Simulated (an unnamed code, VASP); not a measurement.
# Li2S: VASP beside the unnamed code, part 2 of 2

Wanted: the spread between two codes on one cell, functional and k mesh. The cell is taken from a series of VASP runs on this material, whose earlier steps may have relaxed, scaled or displaced it; both programs get it as it stands.

VASP 6.6.1 and the unnamed code.

So far. Step 4 (Comparison): The walks stopped with 0.02 GPa left in the unnamed code and -0.06 GPa in VASP; each walk ends within a tolerance, so the volume difference is uncertain by about these residues over the bulk modulus, most in soft cells.

## (5) the unnamed code: relaxation of cell and atoms, PBEsol with D3(BJ)

Level of this step: the unnamed code beside VASP: Kohn-Sham DFT, plane waves, PBEsol with D3(BJ) (unnamed code).

The relaxed volume is the usual yardstick between codes: its relative difference is about their pressure difference at one cell divided by the bulk modulus. The cell compared in this pair holds 42.63 Å³, against 45.15 Å³ for the pair before.

The cell is taken from a series of VASP runs on this material, whose earlier steps may have relaxed, scaled or displaced it; both programs get it as it stands.

File input.yaml:

```yaml
crystal:
  lattice:
    - [0.0, 2.7726404039, 2.7726404039]
    - [2.7726404039, 0.0, 2.7726404039]
    - [2.7726404039, 2.7726404039, 0.0]
  atoms:
    - { symbol: S, position: [0.0, 0.0, 0.0] }
    - { symbol: Li, position: [0.75, 0.75, 0.75] }
    - { symbol: Li, position: [0.25, 0.25, 0.25] }
hamiltonian:
  xc: pbesol
  pseudopotentials: { kind: paw }
  dispersion: d3bj
kpoints:
  mp_grid: { grid: [6, 6, 6] }
scf:
  occupations: { method: gaussian, width: 0.03 }
relax:
  f_tol: 0.01
  max_steps: 60
  cell: { stress_tol: 0.05 }
output:
  forces: true
  stress: true
```

Command:

```bash
dft run input.yaml --threads 4 --pin off --max-ram 9216MiB --backend cpu --events-out ev --progress --plain --runs-dir out
```

Numbers of over 12 decimals in the logs are rounded to 6 here.

Output:

```text
[...]
Crystal: 3 atoms, lattice volume = 42.630 Å³
Basis set: ecut = 420 eV, 869 PW (Γ), exchange–correlation on 54×54×54 points (8 copies of the dense FFT grid, shifted against one another)
Bands: 10, of which v1, the nominal top of the filled ones, is band 6 counted from 1 (5 counted from 0)
Symmetry: 48 space group operations
[...]
k-points: 16 of 216
[...]
-0.000000       0.000000       0.008223
  P = ⅓ Tr σ = 0.0082 GPa (0.082 kbar)
--- Relaxed structure (1 steps of the walk, 1 accepted, 1 SCFs on fresh bases) ---
[...]
cell:  # Å, volume = 42.6295 Å³
    - [0.0, 2.7726404039, 2.7726404039]
    - [2.7726404039, 0.0, 2.7726404039]
    - [2.7726404039, 2.7726404039, 0.0]
  atoms:
    - { symbol: S, position: [0.0, 0.0, 0.0] }
    - { symbol: Li, position: [0.75, 0.75, 0.75] }
    - { symbol: Li, position: [0.25, 0.25, 0.25] }
[key lines of the parts left out:]
SCF converged after 5 iterations
Free energy (F): -1295.671556 eV
Fermi energy:    4.458562 eV
```

The job ended after 0.57 s (4 threads of Arm Neoverse V1, shared host; peak memory 0.29 GiB; 1.5 s of CPU time).

## (6) VASP: relaxation of cell and atoms, PBEsol with D3(BJ)

The same cell, functional, mesh and smearing now go to VASP, with its own data sets and cutoff.

File INCAR:

```
SYSTEM = Li2S
PREC = Accurate
ENCUT = 650
EDIFF = 1E-06
NELM = 100
ISMEAR = 0
SIGMA = 0.03
LREAL = .FALSE.
ALGO = Normal
GGA = PS
IVDW = 12
NBANDS = 12
LORBIT = 11
LWAVE = .FALSE.
LCHARG = .FALSE.
KPAR = 4
IBRION = 2
NSW = 50
ISIF = 3
EDIFFG = -0.006
```

File POSCAR:

```
Li2S
1.0
    0.0000000000      2.7726404039      2.7726404039
    2.7726404039      0.0000000000      2.7726404039
    2.7726404039      2.7726404039      0.0000000000
S Li
1 2
Direct
    0.0000000000      0.0000000000      0.0000000000
    0.7500000000      0.7500000000      0.7500000000
    0.2500000000      0.2500000000      0.2500000000
```

File KPOINTS:

```
Automatic mesh
0
Gamma
6 6 6
0 0 0
```

The projector-augmented-wave data sets are S and Li_sv (PBE family, release 64).

Command:

```bash
mpirun -np 4 vasp_std
```

Output:

```text
[banner, memory and clock lines left out]
running    4 mpi-ranks, on    1 nodes
[...]
[... a notice as in an earlier step ...]

 LDA part: xc-table for (Slater+PW92), standard interpolation
 POSCAR, INCAR and KPOINTS ok, starting setup
[...]
entering main loop
       N       E                     dE             d eps       ncg     rms          rms(c)
DAV:   1     0.521541907085E+02    0.52154E+02   -0.62212E+03   384   0.114E+03
DAV:   2    -0.608171899789E+01   -0.58236E+02   -0.56419E+02   496   0.230E+02
DAV:   3    -0.124042290767E+02   -0.63225E+01   -0.62885E+01   696   0.532E+01
DAV:   4    -0.126386711396E+02   -0.23444E+00   -0.23418E+00   548   0.114E+01
[...]
DAV:  10    -0.123533264160E+02   -0.62668E-04   -0.64738E-04   424   0.146E-01    0.153E-01
DAV:  11    -0.123533230943E+02    0.33216E-05   -0.39465E-05   568   0.507E-02    0.637E-02
DAV:  12    -0.123533232802E+02   -0.18588E-06   -0.15210E-06   464   0.103E-02
   1 F= -.13084903E+02 E0= -.13084903E+02  d E =-.130849E+02
[...]
N       E                     dE             d eps       ncg     rms          rms(c)
DAV:   1    -0.123526583270E+02    0.66477E-03   -0.47531E-04   408   0.150E-01    0.351E-02
DAV:   2    -0.123526339596E+02    0.24367E-04   -0.81622E-05   536   0.571E-02    0.167E-02
DAV:   3    -0.123526300253E+02    0.39344E-05   -0.12403E-05   440   0.201E-02    0.115E-02
DAV:   4    -0.123526300269E+02   -0.16507E-08   -0.43244E-07   232   0.533E-03
   2 F= -.13084906E+02 E0= -.13084906E+02  d E =-.329765E-05
 trial-energy change:   -0.000003  1 .order   -0.000010   -0.000019   -0.000001
 step:   1.0676(harm=  1.0676)  dis= 0.00000  next Energy=   -13.084913 (dE=-0.991E-05)
 reached required accuracy - stopping structural energy minimisation
```

OUTCAR, selected parts (step 6):

```text
 Edisp (eV)   -0.73158

 Edisp (eV)   -0.73228

  Total      -0.00124    -0.00124    -0.00124    -0.00000     0.00000     0.00000
  in kB      -0.04672    -0.04672    -0.04672    -0.00000     0.00000     0.00000
  external pressure =       -0.05 kB  Pullay stress =        0.00 kB

 POSITION                                       TOTAL-FORCE (eV/Angst)
 -----------------------------------------------------------------------------------
     -0.00000      2.77177      2.77177        -0.000000      0.000000     -0.000000
      4.15765      4.15765      4.15765         0.000000      0.000000      0.000000
      1.38588      1.38588      1.38588        -0.000000     -0.000000     -0.000000
 -----------------------------------------------------------------------------------
    total drift:                               -0.000000     -0.000000      0.000000

  FREE ENERGIE OF THE ION-ELECTRON SYSTEM (eV)
  ---------------------------------------------------
  free  energy   TOTEN  =       -13.0849059958 eV

  energy  without entropy=      -13.0849059958  energy(sigma->0) =      -13.08490600

[... 2 parts as in an earlier step ...]

[... 2 further parts left out ...]
[key lines of the parts left out:]
E-fermi :   2.1059
```

## (7) Comparison

Compared:

| quantity | unnamed code | VASP | difference |
| --- | --- | --- | --- |
| volume (Å³) | 42.63 | 42.59 | +0.09 % |
| edge a after relaxation, in the typed setting (Å) | 3.921 | 3.920 | +0.03 % |

The walks stopped with 0.01 GPa left in the unnamed code and 0.00 GPa in VASP; each walk ends within a tolerance, so the volume difference is uncertain by about these residues over the bulk modulus, most in soft cells.

## (8) What came out

| Quantity | Value |
| --- | --- |
| difference in volume (relaxation of cell and atoms, PBEsol) | 0.085 % |
| difference in volume (relaxation of cell and atoms, PBEsol with D3(BJ)) | 0.095 % |

What this shows: The difference in volume is 0.095 % (relaxation of cell and atoms, PBEsol with D3(BJ)), within the 1.2 % picked in this series as the mark of a large difference, as far as the stopping tolerances let one tell. Such differences can come from data sets, numerical settings and the points named under the comparisons, not from the functional's error against experiment.

[Lines on the potential files, build, host, timing and source positions are cut from VASP's logs without a mark.]

[Logs are printed without paths, hosts, clocks, repeated set-up lines and the standing remarks that a program may print on its own settings, such as how far it seeks lower states.]

[Hosts, paths, dates, database ids (printed as entryN), source tags and the programs' standing remarks are cut or masked in the printed files.]
